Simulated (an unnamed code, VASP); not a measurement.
**Cross-check of Fe between VASP and the unnamed code**

Wanted: the spread between two codes on one cell, functional and k mesh. The cell is taken from a series of runs on this material, whose earlier steps may have relaxed, scaled, displaced or heated it; both programs get it as it stands.

Calculated with the unnamed code; plane waves, with VASP 6.6.1 beside it; single point at LDA and single point at PBEsol.

## (1) The structure

Symmetry: Im-3m, No. 229, cubic system. Conventional cell: a = 2.769 Å, b = 2.769 Å, c = 2.769 Å, α = 90.00°, β = 90.00°, γ = 90.00°. Nearest to Fe lie 8 Fe at 2.40 Å.

## (2) the unnamed code: single point, LDA

The unnamed code runs on its default PAW (the set named soft_2) files.

With cell and atoms fixed, the geometry can't cause a difference; cores, projectors, grids and the points listed under the comparison can.

Input file input.yaml:

```yaml
crystal:
  lattice:
    - [-1.38444534, 1.38444534, 1.38444534]
    - [1.38444534, -1.38444534, 1.38444534]
    - [1.38444534, 1.38444534, -1.38444534]
  atoms:
    - { symbol: Fe, position: [0.0, 0.0, 0.0], spin: 3.0 }
hamiltonian:
  xc: lda
  pseudopotentials: { kind: paw }
magnetization:
  spin_polarized: true
kpoints:
  mp_grid: { grid: [14, 14, 14] }
scf:
  occupations: { method: methfessel_paxton, width: 0.1 }
  n_extra_bands: 7
output:
  forces: true
  stress: true
  eigenvalues: true
```

The run is started by

```
dft run input.yaml --threads 2 --pin off --max-ram 4608MiB --backend cpu --events-out ev --progress --plain --runs-dir out
```

Numbers of over 12 decimals in the logs are rounded to 6 here.

The program printed:

```text
scf.n_extra_bands = 7 over 8 filled bands (N_el = 16.0): the run solves 15 bands
Engine: dft, aarch64-unknown-linux-gnu
Pseudopotentials: kind: paw
Pseudopotential: Fe, paw, valence charge 16, recommended cutoff 420 eV (normal), Fe.paw
Functional definition: SPW92
  exchange = slater_x
  correlation = pw_c
Crystal: 1 atoms, lattice volume = 10.614 Å³
Basis set: ecut = 420 eV, 201 PW (Γ)
Bands: 15, of which v1, the nominal top of the filled ones, is band 8 counted from 1 (7 counted from 0)
Symmetry: 48 space group operations
Space group: Im-3m (ITA 229), of the structure as read, at distance tolerance 2.2e-5 Å
Magnetic group: BNS 229.140 (UNI 1642), of the structure as read, at distance tolerance 2.2e-5 Å
k-points: 104 of 2744
Non-local potential: Fe, projectors of the file, l = 0: 3, l = 1: 2, l = 2: 3, l = 3: 1
PAW form: soft (Blöchl's): semilocal exchange-correlation on the pseudo side does not see the compensation charge
PAW frozen core: Fe, regenerated for the run's functional, and the local potential with it (the file was generated under x = pbe(κ = 0.804, μ = 0.219515), c = pbe(β = 0.066725))
PAW one-centre angular grid: Fe, 590 points (default); XC on 64 Gauss nodes
Initial density: superposition of atomic densities (chi_scale 0.1, normalization cell)
Starting moments: Σ|m| = 3 μB on 1 of 1 site
Initial wavefunctions: pseudopotential atomic-orbital guess
Functional: x = slater, c = lda
SCF iter   1: F=—  HF=-4420.315158 eV  |F-HF|=—  |Δ(HF+E_count)|=         —  Δρ=1.87e-1 (↑1.87e-1 ↓5.82e-2)  dr2=2.40e0  dr2_m=1.00e0  M=1.934 μB ∫|m|=1.942 μB  β_m=0.30  ethr=3.10e-3  ⟨swp⟩=4.9  Hψ=15078  notcnv=0
Mixer restart at iter 1: flushing history
preconditioner: auto → none  [metal: Δε(μ)=0.025 eV  Ē_g=17.456 eV  σ=0.100 eV  W_gap=0.14  n_scr=0 (ndim 8)  ℏωp=32.2 eV  f_vac=0.000  D(μ)=1.25/eV (n_scr^D=18)]
SCF iter   2: F=—  HF=-4419.198751 eV  |F-HF|=—  |Δ(HF+E_count)|=    1.12e0  Δρ=4.93e-2 (↑2.85e-2 ↓4.93e-2)  dr2=5.93e-2  dr2_m=1.29e-1  M=2.134 μB ∫|m|=2.162 μB  β_m=0.30  ethr=3.10e-3  ⟨swp⟩=3.6  Hψ=7837  notcnv=0  defer=388
SCF iter   3: F=—  HF=-4419.510535 eV  |F-HF|=—  |Δ(HF+E_count)|=   3.12e-1  Δρ=3.16e-2 (↑2.75e-2 ↓3.16e-2)  dr2=1.88e-3  dr2_m=8.38e-2  M=2.105 μB ∫|m|=2.135 μB  β_m=0.53  ethr=3.71e-4  ⟨swp⟩=3.0  Hψ=6256  notcnv=0  defer=395
SCF iter   4: F=—  HF=-4419.910863 eV  |F-HF|=—  |Δ(HF+E_count)|=   4.00e-1  Δρ=7.20e-3 (↑7.20e-3 ↓5.41e-3)  dr2=1.31e-2  dr2_m=2.57e-4  M=2.108 μB ∫|m|=2.151 μB  β_m=0.76  ethr=1.18e-5  ⟨swp⟩=2.8  Hψ=6550  notcnv=0  defer=393
SCF iter   5: F=—  HF=-4419.938610 eV  |F-HF|=—  |Δ(HF+E_count)|=   2.77e-2  Δρ=2.37e-3 (↑2.37e-3 ↓4.50e-4)  dr2=4.32e-4  dr2_m=1.39e-4  M=2.108 μB ∫|m|=2.151 μB  β_m=0.78  ethr=1.18e-5  ⟨swp⟩=2.3  Hψ=6160  notcnv=0  defer=389
SCF iter   6: F=—  HF=-4419.938544 eV  |F-HF|=—  |Δ(HF+E_count)|=   6.60e-5  Δρ=7.02e-4 (↑7.02e-4 ↓1.78e-4)  dr2=5.69e-5  dr2_m=7.22e-6  M=2.107 μB ∫|m|=2.150 μB  β_m=0.89  ethr=2.70e-6  ⟨swp⟩=1.0  Hψ=3432  notcnv=0  defer=389
SCF iter   7: F=—  HF=-4419.936188 eV  |F-HF|=—  |Δ(HF+E_count)|=         —  Δρ=1.14e-3 (↑1.14e-3 ↓6.84e-4)  dr2=2.08e-5  dr2_m=7.83e-5  M=2.115 μB ∫|m|=2.157 μB  β_m=0.89  ethr=3.56e-7  ⟨swp⟩=2.4  Hψ=4207  notcnv=0  defer=389
Mixer restart at iter 7: flushing history
iteration 7: the input's own smearing fills from here on; a Gaussian of 0.1 eV has filled iterations ahead of it
SCF iter   8: F=—  HF=-4419.936224 eV  |F-HF|=—  |Δ(HF+E_count)|=   3.57e-5  S|Δr|=    0.00e0  Δρ=6.92e-4 (↑5.54e-4 ↓6.92e-4)  dr2=1.00e-4  dr2_m=7.59e-7  M=2.115 μB ∫|m|=2.157 μB  β_m=0.80  ethr=1.30e-7  ⟨swp⟩=2.0  Hψ=4415  notcnv=0  defer=389
SCF iter   9: F=—  HF=-4419.936235 eV  |F-HF|=—  |Δ(HF+E_count)|=   1.06e-5  S|Δr|=    0.00e0  Δρ=1.14e-3 (↑1.14e-3 ↓3.65e-4)  dr2=1.40e-4  dr2_m=1.76e-5  M=2.117 μB ∫|m|=2.159 μB  β_m=0.60  ethr=1.30e-7  ⟨swp⟩=2.0  Hψ=4432  notcnv=0  defer=389
SCF iter  10: F=—  HF=-4419.936200 eV  |F-HF|=—  |Δ(HF+E_count)|=   3.41e-5  S|Δr|=    0.00e0  Δρ=2.22e-5 (↑2.22e-5 ↓1.94e-5)  dr2=5.68e-9  dr2_m=3.72e-8  M=2.117 μB ∫|m|=2.158 μB  β_m=0.79  ethr=6.25e-10  ⟨swp⟩=7.4  Hψ=17744  notcnv=0
SCF iter  11: F=-4419.936200 eV  HF=-4419.936200 eV  |F-HF|=1.22e-9  |Δ(HF+E_count)|=   2.49e-8  S|Δr|=    0.00e0  Δρ=5.90e-6 (↑5.90e-6 ↓4.53e-6)  dr2=1.07e-9  dr2_m=2.31e-9  M=2.117 μB ∫|m|=2.158 μB  ethr=3.55e-11  ⟨swp⟩=3.7  Hψ=9468  notcnv=0
SCF 1 converged in 11 iterations: F = -4419.936200 eV  dr2 = 1.07e-9
  greatest PAW one-centre occupation: 1.003 electrons in one spin orbital (limit 2), on the Fe atom at site 0 (counted from 0), in its partial waves of l = 1
this state was not tested for a lower state beside it, because cold or Methfessel-Paxton smearing, or corrected tetrahedra, fill the levels in a way that the test cannot read (fill_not_monotonic; see scf.lower_state_search)
SCF converged after 11 iterations
Magnetization: 2.1169 μB (9.0584 up, 6.9416 down)
Absolute magnetization: 2.1585 μB (∫|ρ↑−ρ↓|, with the PAW one-centre terms)
Spin contamination: 0.0191 ħ² per cell (⟨S²⟩ above its minimum at these occupations)
Per-site moments (μB) at R_I (Å): [(2.111675, 0.989146)]
Free energy (F): -4419.936200 eV
Harris-Foulkes:  -4419.936200 eV  (|F-HF|=1.22e-9)
Internal energy: -4419.936394 eV  (E = F + TS)
E sigma→0 (E₀):  -4419.936249 eV
Entropy (-TS):   0.000194 eV (0.194 meV/atom)
Fermi energy:    19.793211 eV
--- Per-component energies (eV) ---
  E_band       = -190.579067
  E_kinetic    = 353.274436
  E_local      = -1984.346437  (includes V_loc(G=0)·N_el)
  E_nonlocal   = 221.828502
  E_hartree    = 834.780259
  E_xc         = -117.987664
  E_vxc        = -152.717172  (∫ρ·V_xc dr)
  E_paw        = -1305.376432  (= ΣΔE_a)
  E_vpaw       = -298.181822  (= ΣTr[D̂ρ^β])
  E_aug_tail   = 0.001063  (compensation charges beyond the density's cutoff)
  E_ewald      = -2422.511657
  E_core_change = 0.401536  (= ΣΔE_core)
  E_smearing   = 0.000194  (= −TS)
  E_closure    = 0.000000  (closes the sum)
  Σ components = -4419.936200   (vs F -4419.936200, Δ=0.00e0)
--- Forces (eV/Å), atoms counted from 1 ---
  atom   1  Fe     0.00000000     0.00000000     0.00000000
  max |Σ_I F_I| component: 4.83e-32 eV/Å
--- Stress (GPa, compression-positive) ---
       -3.173536      -0.000000      -0.000000
       -0.000000      -3.173536       0.000000
        0.000000       0.000000      -3.173536
  P = ⅓ Tr σ = -3.1735 GPa (-31.735 kbar)
--- Band table (eV; the first three rows and the last of 208) ---
  k-point 0 ↑: bands = [... 4 lower, 10.7280, 17.3087, 17.3087, 17.3087, 18.8280, 18.8280, 44.5829, 44.5829, ... 3 higher]
  k-point 1 ↑: bands = [... 4 lower, 10.9519, 17.2427, 17.3020, 17.4361, 18.7613, 18.8333, 43.4724, 44.3486, ... 3 higher]
  k-point 2 ↑: bands = [... 4 lower, 11.5980, 17.0608, 17.2551, 17.8032, 18.6315, 18.8512, 40.9246, 43.4313, ... 3 higher]
  k-point 103 ↓: bands = [... 4 lower, 16.1031, 16.1031, 22.1248, 22.1248, 22.1248, 30.4394, 30.4394, 30.4394, ... 3 higher]
```

The job ended after 1.7 s (2 threads of Arm Neoverse V2, shared host; peak memory 0.28 GiB).

The run ends at a pressure of -3.17 GPa.

## (3) VASP: single point, LDA

The same cell, functional (in two slightly different forms), mesh and smearing now go to VASP, with its own data sets and cutoff.

Lines of VASP's logs that name or quote its potential files are left out.

Input file INCAR:

```
SYSTEM = Fe
PREC = Accurate
ENCUT = 400
EDIFF = 1E-06
NELM = 100
ISMEAR = 1
SIGMA = 0.1
LREAL = .FALSE.
ALGO = Normal
GGA = CA
NBANDS = 12
ISPIN = 2
MAGMOM = 2.11
LASPH = .TRUE.
LMAXMIX = 4
LORBIT = 11
LWAVE = .FALSE.
LCHARG = .FALSE.
KPAR = 2
ISIF = 2
```

Input file POSCAR:

```
Fe
1.0
   -1.3844453400      1.3844453400      1.3844453400
    1.3844453400     -1.3844453400      1.3844453400
    1.3844453400      1.3844453400     -1.3844453400
Fe
1
Direct
    0.0000000000      0.0000000000      0.0000000000
```

Input file KPOINTS:

```
Automatic mesh
0
Gamma
14 14 14
0 0 0
```

The projector-augmented-wave data sets are Fe (LDA family, release 64).

The run is started by

```
mpirun -np 2 vasp_std
```

The program printed:

```text
[banner, memory and clock lines left out]
running    2 mpi-ranks, on    1 nodes
 distrk:  each k-point on    1 cores,    2 groups
 distr:  one band on    1 cores,    1 groups

 POSCAR found type information on POSCAR Fe
 POSCAR found :  1 types and       1 ions
 LDA part: xc-table for (Slater(with rela. corr.)+CA(PZ))
 , standard interpolation
 POSCAR, INCAR and KPOINTS ok, starting setup
 FFT: planning ... GRIDC
 FFT: planning ... GRID_SOFT
 FFT: planning ... GRID
 WAVECAR not read
 entering main loop
       N       E                     dE             d eps       ncg     rms          rms(c)
DAV:   1     0.144977928246E+02    0.14498E+02   -0.33886E+03  5676   0.692E+02
DAV:   2    -0.985465345727E+01   -0.24352E+02   -0.22580E+02  5216   0.119E+02
DAV:   3    -0.104266396075E+02   -0.57199E+00   -0.56797E+00  5736   0.208E+01
DAV:   4    -0.104287218629E+02   -0.20823E-02   -0.20816E-02  5652   0.110E+00
DAV:   5    -0.104287349970E+02   -0.13134E-04   -0.13135E-04  5712   0.911E-02    0.124E+01
DAV:   6    -0.930179120154E+01    0.11269E+01   -0.10258E+01  5640   0.455E+01    0.483E+00
DAV:   7    -0.922989727685E+01    0.71894E-01   -0.58737E-01  5816   0.108E+01    0.305E+00
DAV:   8    -0.922383801871E+01    0.60593E-02   -0.71309E-03  6368   0.581E-01    0.162E+00
DAV:   9    -0.921416906788E+01    0.96690E-02   -0.15684E-02  6588   0.118E+00    0.870E-01
DAV:  10    -0.921567844230E+01   -0.15094E-02   -0.16843E-04  6860   0.141E-01    0.683E-01
DAV:  11    -0.921803453223E+01   -0.23561E-02   -0.31210E-03  5960   0.624E-01    0.918E-02
DAV:  12    -0.921806541467E+01   -0.30882E-04   -0.48378E-05  7012   0.748E-02    0.854E-02
DAV:  13    -0.921808045065E+01   -0.15036E-04   -0.44819E-06  4752   0.247E-02    0.325E-02
DAV:  14    -0.921808980213E+01   -0.93515E-05   -0.53383E-06  3284   0.242E-02    0.454E-03
DAV:  15    -0.921808940407E+01    0.39806E-06   -0.16872E-07  2632   0.459E-03
   1 F= -.92180894E+01 E0= -.92182178E+01  d E =0.385256E-03  mag=     2.1033
```

From OUTCAR (step 3):

```text
ion  position               nearest neighbor table
   1  0.000  0.000  0.000-

  LATTYP: Found a body centered cubic cell.
 ALAT       =     2.7688906800

 Subroutine GETGRP returns: Found 48 space group operations
 (whereof 48 operations were pure point group operations)

The static configuration has the point symmetry O_h .

 Found    104 irreducible k-points:

   k-points           NKPTS =    104   k-points in BZ     NKDIM =    104   number of bands    NBANDS=     12

   dimension x,y,z NGX =    16 NGY =   16 NGZ =   16
   dimension x,y,z NGXF=    32 NGYF=   32 NGZF=   32

   ENCUT  =  400.0 eV  29.40 Ry    5.42 a.u.   3.91  3.91  3.91*2*pi/ulx,y,z

   NELECT =       8.0000    total number of electrons

 k-points in reciprocal lattice and weights: Automatic mesh
   0.00000000  0.00000000  0.00000000       0.000
   0.07142857  0.00000000  0.00000000       0.004
   0.14285714  0.00000000  0.00000000       0.004
   0.21428571  0.00000000  0.00000000       0.004
   0.28571429  0.00000000  0.00000000       0.004
   0.35714286  0.00000000  0.00000000       0.004
   0.42857143  0.00000000  0.00000000       0.004
   0.50000000  0.00000000  0.00000000       0.002
   0.07142857  0.07142857  0.00000000       0.009
[...]
0.50000000  0.50000000  0.42857143       0.004
   0.50000000  0.50000000  0.50000000       0.000

 average (electrostatic) potential at core
       1 -43.2387

 E-fermi :   6.4609

 spin component 1
 k-point     1 :       0.0000    0.0000    0.0000
  band No.  band energies     occupation
    ...
      2       3.9985      1.00000
      3       3.9985      1.00000
      4       3.9985      1.00000
      5       5.5145      1.00000
      6       5.5145      1.00000
      7      31.9401      0.00000
      8      31.9401      0.00000
      9      31.9401      0.00000
     10      37.5462      0.00000
     11      37.5462      0.00000
    ...

 k-point     2 :       0.0714    0.0000    0.0000
  band No.  band energies     occupation
    ...
      2       3.9331      1.00000
      3       3.9923      1.00000
      4       4.1257      1.00000
      5       5.4487      1.00000
      6       5.5201      1.00000
      7      30.6645      0.00000
      8      31.6500      0.00000
      9      31.8351      0.00000
     10      36.8557      0.00000
     11      37.7796      0.00000
    ...

 k-point     3 :       0.1429    0.0000    0.0000
  band No.  band energies     occupation
    ...
      2       3.7527      1.00000
      3       3.9471      1.00000
      4       4.4915      1.00000
      5       5.3206      1.00000
      6       5.5381      1.00000
      7      27.8976      0.00000
      8      30.5988      0.00000
      9      31.5909      0.00000
     10      35.2235      0.00000
     11      36.3623      0.00000
    ...

 k-point     4 :       0.2143    0.0000    0.0000
  band No.  band energies     occupation
    ...
      2       3.4990      1.00000
      3       3.8558      1.00000
      4       5.0480      1.00000
      5       5.2704      1.00000
      6       5.5720      1.00000
      7      24.6141      0.00000
      8      29.0429      0.00000
      9      31.3247      0.00000
     10      32.8402      0.00000
     11      35.4290      0.00000
    ...

 k-point     5 :       0.2857    0.0000    0.0000
  band No.  band energies     occupation
    ...
      2       3.2271      1.00000
      3       3.9490      1.00000
      4       5.3444      1.00000
      5       5.6214      1.00000
      6       5.7124      1.00000
      7      21.2539      0.00000
      8      27.5123      0.00000
      9      30.7372      0.00000
     10      31.1025      0.00000
     11      35.0025      0.00000
    ...

 k-point     6 :       0.3571    0.0000    0.0000
  band No.  band energies     occupation
    ...
      2       2.9902      1.00000
      3       4.6817      1.00000
      4       5.4947      1.00000
      5       5.6769      1.00000
      6       6.3626      1.02324
      7      18.1047      0.00000
      8      26.2879      0.00000
      9      29.0503      0.00000
     10      30.9450      0.00000
     11      34.9028      0.00000
    ...

  Total       -0.2823742     -0.2823742     -0.2823742      0.0000000      0.0000000      0.0000000
  in kB      -42.6234013    -42.6234013    -42.6234013      0.0000000      0.0000000      0.0000000
  external PRESSURE =     -42.6234013 kB  Pullay stress =       0.0000000 kB

  energy-cutoff  :      400.00
  volume of cell :       10.61
      direct lattice vectors                 reciprocal lattice vectors
    -1.384445340  1.384445340  1.384445340     0.000000000  0.361155465  0.361155465
     1.384445340 -1.384445340  1.384445340     0.361155465  0.000000000  0.361155465
     1.384445340  1.384445340 -1.384445340     0.361155465  0.361155465  0.000000000

 POSITION                                       TOTAL-FORCE (eV/Angst)
 -----------------------------------------------------------------------------------
      0.00000      0.00000      0.00000         0.000000      0.000000      0.000000
 -----------------------------------------------------------------------------------
    total drift:                                0.000000      0.000000     -0.000000

  FREE ENERGIE OF THE ION-ELECTRON SYSTEM (eV)
  ---------------------------------------------------
  free  energy   TOTEN  =        -9.2180894041 eV

  energy  without entropy=       -9.2184746600  energy(sigma->0) =       -9.21821782

 total charge
# of ion       s       p       d       tot
------------------------------------------
    1        0.519   0.596   6.314   7.428

 magnetization (x)
# of ion       s       p       d       tot
------------------------------------------
    1       -0.008  -0.026   2.102   2.068

[... 6 further parts left out ...]
```

The cell holds one magnetic atom, so no antiferromagnetic order fits into it.

## (4) Side by side

Known differences besides the potentials themselves: VASP starts from the moments at which the unnamed code ended; the two LDA forms differ slightly; the data sets hold 16 valence electrons in the unnamed code (default PAW (the set named soft_2) files) and 8 in VASP; the cutoff is 420 eV in the unnamed code and 400 eV in VASP; VASP's log shows a relativistic correction to its local exchange, the unnamed code's none; site moments are counted in spheres of each program's own size. Total energies have different zeros and are not compared.

Both answers:

| quantity | unnamed code | VASP | difference |
| --- | --- | --- | --- |
| pressure (GPa) | -3.17 | -4.26 | +1.09 |
| pressure without the unnamed code's Pulay correction (GPa) | -3.37 | -4.26 | +0.89 |
| total moment (μB) | 2.12 | 2.10 | +0.01 |
| moment on Fe1 (μB) | 2.11 | 2.07 | +0.04 |

The unnamed code's pressure holds a Pulay correction of 0.20 GPa; VASP's holds none.

## (5) What the set-up changes

Further runs change the set-up of one program: the unnamed code's method, potentials or start, or VASP's data sets, cutoff or form of LDA. The table gives the unnamed code less VASP for each quantity, since a change that brings one quantity closer may part another.

| run | pressure (GPa) | total moment (μB) | pressure without the unnamed code's Pulay correction (GPa) |
| --- | --- | --- | --- |
| as above | 1.1 | 0.014 | 0.89 |
| VASP with the data sets Fe_sv_GW and a cutoff of 630 eV | 2.7 | 0.026 | 2.5 |

(Continued in part 2 of 2.)

[Lines on the potential files, build, host, timing and source positions are cut from VASP's logs without a mark.]

[Logs are printed without paths, hosts, clocks, repeated set-up lines and the standing remarks that a program may print on its own settings, such as how far it seeks lower states.]

[Hosts, paths, dates, database ids (printed as entryN), source tags and the programs' standing remarks are cut or masked in the printed files.]
